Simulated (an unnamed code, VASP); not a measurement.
# WS2 (Tungstenite): VASP beside the unnamed code, part 2 of 2

Aim: how closely do two programs agree when they are given the same cell, functional and k mesh? The two relaxations start from unlike cells of this crystal (the structure described is the unnamed code's start), so only their ends are compared.

VASP 6.6.1 and the unnamed code.

So far: The starting structure; VASP: relaxation of cell and atoms, PBE.

## Step 3: unnamed code: relaxation of cell and atoms, PBE

Level of this step: the unnamed code beside VASP: Kohn-Sham DFT, plane waves, PBE (unnamed code).

The unnamed code runs on its default PAW (the set named soft_2) files.

Its own start cell and the same functional and mesh now go to the unnamed code, which takes its cutoff from its data sets.

Contents of input.yaml:

```yaml
crystal:
  lattice:
    - [3.1460804572, 0.0, 0.0]
    - [-1.5730402286, 2.7245855983, 0.0]
    - [0.0, 0.0, 12.6984737918]
  atoms:
    - { symbol: W, position: [0.3333333333, 0.6666666667, 0.25] }
    - { symbol: W, position: [0.6666666667, 0.3333333333, 0.75] }
    - { symbol: S, position: [0.3333333333, 0.6666666667, 0.6265515185] }
    - { symbol: S, position: [0.6666666667, 0.3333333333, 0.1265515185] }
    - { symbol: S, position: [0.3333333333, 0.6666666667, 0.8734484815] }
    - { symbol: S, position: [0.6666666667, 0.3333333333, 0.3734484815] }
kpoints:
  mp_grid: { grid: [9, 9, 2] }
hamiltonian:
  xc: pbe
scf:
  occupations: { method: fixed }
output:
  forces: true
  stress: true
  eigenvalues: true
relax:
  adjacent_minimum: "off"
  f_tol: 0.001
  max_steps: 60
  cell: { stress_tol: 0.01 }
```

Launch:

```bash
$ dft run input.yaml --threads 4 --pin off --max-ram 16384MiB --backend cpu --events-out ev --progress --plain --runs-dir out
```

Numbers of over 12 decimals in the logs are rounded to 6 here.

The log of the run:

```text
Engine: dft, aarch64-unknown-linux-gnu
Pseudopotentials: kind: paw
Pseudopotential: W, paw, valence charge 14, recommended cutoff 420 eV (normal), W.paw
Pseudopotential: S, paw, valence charge 6, recommended cutoff 420 eV (normal), S.paw
Functional definition: PBE
  parameter kappa = 0.804
  parameter beta = 0.066725
  exchange = pbe_x(kappa = kappa, mu = beta*pi^2/3)
  correlation = pbe_c(beta = beta)
Crystal: 6 atoms, lattice volume = 108.848 Å³
Basis set: ecut = 420 eV, 2107 PW (Γ), exchange–correlation on 48×48×180 points (8 copies of the dense FFT grid, shifted against one another)
Bands: 32, of which v1, the nominal top of the filled ones, is band 26 counted from 1 (25 counted from 0)
Symmetry: 24 space group operations
Space group: P63/mmc (ITA 194), of the structure as read, at distance tolerance 4.8e-5 Å
k-points: 24 of 162
Non-local potential: W, projectors of the file, l = 0: 3, l = 1: 2, l = 2: 2, l = 3: 1
Non-local potential: S, projectors of the file, l = 0: 2, l = 1: 2, l = 2: 2
PAW form: soft (Blöchl's): semilocal exchange-correlation on the pseudo side does not see the compensation charge
PAW one-centre angular grid: W, 590 points (default); XC on 64 Gauss nodes
PAW one-centre angular grid: S, 110 points (default); XC on 64 Gauss nodes
Initial density: superposition of atomic densities (neutral atoms: chi_scale 0, normalization atom), corrected by the library's trained network
Initial wavefunctions: pseudopotential atomic-orbital guess
Functional: x = pbe(κ = 0.804, μ = 0.219515), c = pbe(β = 0.066725)
SCF iter   1: F=—  HF=-24382.768203 eV  |F-HF|=—  |Δ(HF+E_count)|=         —  Δρ=5.42e-3  dr2=2.49e-2  ethr=1.77e-3  ⟨swp⟩=5.0  Hψ=3099  notcnv=0  defer=63
preconditioner: auto → Resta (q_TF=auto, 2.412 Å⁻¹)  ε∞=7.3  [insulator: Δε(μ)=1.238 eV  Ē_g=8.477 eV  n_scr=26 (ndim 8)  ℏωp=21.4 eV  f_vac=0.027  ε∞_Penn≈7.3]
SCF iter   2: F=—  HF=-24382.771287 eV  |F-HF|=—  |Δ(HF+E_count)|=   3.08e-3  Δρ=2.83e-3  dr2=2.47e-3  ethr=4.79e-5  ⟨swp⟩=2.2  Hψ=1291  notcnv=0  defer=91
SCF iter   3: F=—  HF=-24382.774831 eV  |F-HF|=—  |Δ(HF+E_count)|=   3.54e-3  Δρ=1.36e-3  dr2=6.18e-4  ethr=4.74e-6  ⟨swp⟩=2.4  Hψ=1140  notcnv=0  defer=94
SCF iter   4: F=—  HF=-24382.776014 eV  |F-HF|=—  |Δ(HF+E_count)|=   1.18e-3  Δρ=7.26e-5  dr2=4.24e-6  ethr=1.19e-6  ⟨swp⟩=2.0  Hψ=1177  notcnv=0  defer=94
SCF iter   5: F=—  HF=-24382.775920 eV  |F-HF|=—  |Δ(HF+E_count)|=   9.42e-5  Δρ=1.30e-5  dr2=2.99e-7  ethr=8.16e-9  ⟨swp⟩=2.0  Hψ=1309  notcnv=0  defer=40
SCF iter   6: F=-24382.775920 eV  HF=-24382.775920 eV  |F-HF|=4.16e-8  |Δ(HF+E_count)|=   1.60e-7  Δρ=4.35e-6  dr2=3.32e-8  ethr=1.92e-10  ⟨swp⟩=11.0  Hψ=3916  notcnv=0
SCF 1 converged in 6 iterations: F = -24382.775920 eV  dr2 = 3.32e-8
  greatest PAW one-centre occupation: 1.000 electrons in one spin orbital (limit 2), on the W atom at site 1 (counted from 0), in its partial waves of l = 0
relax step   1: F+E_penalty+E_count = -24382.77592003 eV  Δ(F+E_penalty+E_count) = +0.000e0 eV  max|allowed force component| = 2.984e-1 eV/Å  Δτ_max = 0.0000 Å  P = +5.052 GPa  Ω = 108.848 Å³  (6 SCF iters, dr2 threshold 1.00e-7 eV, accepted)
[...]
relax step  16: F+E_penalty+E_count = -24382.88263158 eV  Δ(F+E_penalty+E_count) = -9.385e-4 eV  max|allowed force component| = 4.219e-4 eV/Å  Δτ_max = 0.0000 Å  P = -0.007 GPa  Ω = 130.830 Å³  stress off target by 1.08e-2 GPa  SCF on the basis re-selected at this cell (its energy is not comparable with the rows above)  (7 SCF iters)
[...]
relax step  17: F+E_penalty+E_count = -24382.88259823 eV  Δ(F+E_penalty+E_count) = +3.336e-5 eV  max|allowed force component| = 1.208e-4 eV/Å  Δτ_max = 0.0027 Å  P = +0.002 GPa  Ω = 131.086 Å³  energy of the carried Pulay correction = -3.682e-5 eV  (7 SCF iters, dr2 threshold 2.91e-10 eV, accepted)
[...]
relax step  18: F+E_penalty+E_count = -24382.88263625 eV  Δ(F+E_penalty+E_count) = -3.803e-5 eV  max|allowed force component| = 1.287e-4 eV/Å  Δτ_max = 0.0000 Å  P = +0.002 GPa  Ω = 131.086 Å³  stress off target by 2.87e-3 GPa  SCF on the basis re-selected at this cell (its energy is not comparable with the rows above)  (6 SCF iters)
basis re-selected at this cell: Δ(F+E_penalty+E_count) = -3.803e-5 eV, ΔP = -0.000 GPa vs the last step (what re-selecting the basis moved, of the pressure what is left beyond the Pulay correction that the steps carried, after the strain that the cell walked since its last selection, with what the two solves' SCF thresholds leave and, on support functions, any second-order correction that the steps lacked; it is no m [...]
SCF converged after 6 iterations
Free energy (F): -24382.882636 eV
Harris-Foulkes:  -24382.882636 eV  (|F-HF|=3.64e-12)
Internal energy: -24382.882636 eV  (E = F + TS)
E sigma→0 (E₀):  -24382.882636 eV
Fermi energy:    8.113334 eV
--- Per-component energies (eV) ---
  E_band       = -534.641034
  E_kinetic    = 1329.990741
  E_local      = -5440.040764  (includes V_loc(G=0)·N_el)
  E_nonlocal   = 114.493045
  E_hartree    = 2279.798305
  E_xc         = -923.280657
  E_vxc        = -828.639537  (∫ρ·V_xc dr)
  E_paw        = -19526.113104  (= ΣΔE_a)
  E_vpaw       = -270.041019  (= ΣTr[D̂ρ^β])
  E_aug_tail   = -0.000119  (compensation charges beyond the density's cutoff)
  E_ewald      = -2217.730083
  E_smearing   = -0.000000  (= −TS)
  E_closure    = 0.000000  (closes the sum)
  Σ components = -24382.882636   (vs F -24382.882636, Δ=0.00e0)
--- Forces (eV/Å), atoms counted from 1 ---
  atom   1  W      0.00000000    -0.00000000    -0.00000000
  atom   2  W     -0.00000000     0.00000000     0.00000000
  atom   3  S      0.00000000    -0.00000000     0.00012867
  atom   4  S      0.00000000     0.00000000     0.00012867
  atom   5  S     -0.00000000    -0.00000000    -0.00012867
  atom   6  S      0.00000000     0.00000000    -0.00012867
  max |Σ_I F_I| component: 9.25e-18 eV/Å
--- Stress (GPa, compression-positive) ---
        0.002872      -0.000000      -0.000000
       -0.000000       0.002872       0.000000
       -0.000000       0.000000      -0.000685
  P = ⅓ Tr σ = 0.0017 GPa (0.017 kbar)
--- Band table (eV; the first three rows and the last of 24) ---
  k-point 0: bands = [... 22 lower, 6.3228, 6.3228, 7.7053, 8.1133, 10.8094, 10.8094, 10.8102, 10.8102, ... 2 higher]
  k-point 1: bands = [... 22 lower, 6.3217, 6.3217, 7.9367, 7.9367, 10.8097, 10.8097, 10.8097, 10.8097, ... 2 higher]
  k-point 2: bands = [... 22 lower, 6.4635, 6.7044, 7.6441, 7.9266, 10.4492, 10.6534, 10.6551, 10.7174, ... 2 higher]
  k-point 23: bands = [... 22 lower, 5.5737, 5.5737, 7.9362, 7.9362, 9.7454, 9.7454, 11.2698, 11.2698, ... 2 higher]
--- Relaxed structure (15 steps of the walk, 14 accepted, 3 SCFs on fresh bases) ---
  F+E_penalty+E_count = -24382.88263625 eV   max|allowed force component| = 1.287e-4 eV/Å   (the final SCF, on the basis selected at the relaxed cell)
  cell:  # Å, volume = 131.0863 Å³
    - [3.187645, 0, 0]
    - [-1.593822, 2.760581, 0]
    - [0, 0, 14.896584]
  atoms:
    - { symbol: W, position: [0.333333, 0.666667, 0.250000] }
    - { symbol: W, position: [0.666667, 0.333333, 0.75] }
    - { symbol: S, position: [0.333333, 0.666667, 0.644528] }
    - { symbol: S, position: [0.666667, 0.333333, 0.144528] }
    - { symbol: S, position: [0.333333, 0.666667, 0.855472] }
    - { symbol: S, position: [0.666667, 0.333333, 0.355472] }
```

Run time: 28 s. Hardware: 4 threads of Arm Neoverse V1, shared host; peak memory 0.49 GiB.

In the SCF lines HF is the Harris–Foulkes energy and dr2 the Hartree energy of the density residual, in eV; the loop may stop once dr2 is under the threshold and the program's other checks hold. Hψ counts applications of the Hamiltonian.

## Step 4: Side by side

Known differences besides the potentials themselves: fixed occupations in the unnamed code, narrow Gaussian smearing in VASP; the data sets hold 52 valence electrons in the unnamed code (on its default PAW (the set named soft_2) files) and 36 in VASP; the cutoff is 420 eV in the unnamed code and 600 eV in VASP; the unnamed code adds a Pulay correction to the stress that steers its cell, VASP none. Total energies have different zeros and are not compared.

Both answers:

| quantity | unnamed code | VASP | difference |
| --- | --- | --- | --- |
| volume (Å³) | 131.09 | 126.86 | +3.33 % |
| edge a after relaxation, in the typed setting (Å) | 3.188 | 3.182 | +0.16 % |
| edge c after relaxation, in the typed setting (Å) | 14.897 | 14.463 | +3.00 % |

## Step 5: What the set-up changes

Further runs change the set-up of one program: the unnamed code's method, potentials or start, or VASP's data sets, cutoff or form of LDA. The table gives the unnamed code less VASP for each quantity, since a change that brings one quantity closer may part another.

```
                                                      run  volume (%)  edge a after relaxation, in the typed setting (%)  edge c after relaxation, in the typed setting (%)
                                                 as above         3.3                                               0.16                                                3.0
VASP with the data sets W_sv and S and a cutoff of 500 eV         2.6                                              0.019                                                2.5
```

## Step 6: What came out

```yaml
difference_in_volume_relaxation_of_cell_and_atoms_pbe: 3.3 %
```

**Reading.** The difference in volume is 3.3 % (relaxation of cell and atoms, PBE), beyond the 1.2 % picked in this series as the mark of a large difference, as far as the stopping tolerances let one tell. The data sets hold unlike numbers of valence electrons (52 in the unnamed code and 36 in VASP), so part of the differences may come from the potentials. Relaxation of cell and atoms, PBE, VASP with the data sets W_sv and S and a cutoff of 500 eV: the difference in edge a after relaxation, in the typed setting goes from 0.16 to 0.019 %. 1 further pair of this series is not shown here. Such differences can come from data sets, numerical settings and the points named under the comparisons, not from the functional's error against experiment.

[Lines on the potential files, build, host, timing and source positions are cut from VASP's logs without a mark.]

[Logs are printed without paths, hosts, clocks, repeated set-up lines and the standing remarks that a program may print on its own settings, such as how far it seeks lower states.]

[Hosts, paths, dates, database ids (printed as entryN), source tags and the programs' standing remarks are cut or masked in the printed files.]

[VASP runs that did not converge can be left out without a line of their own.]
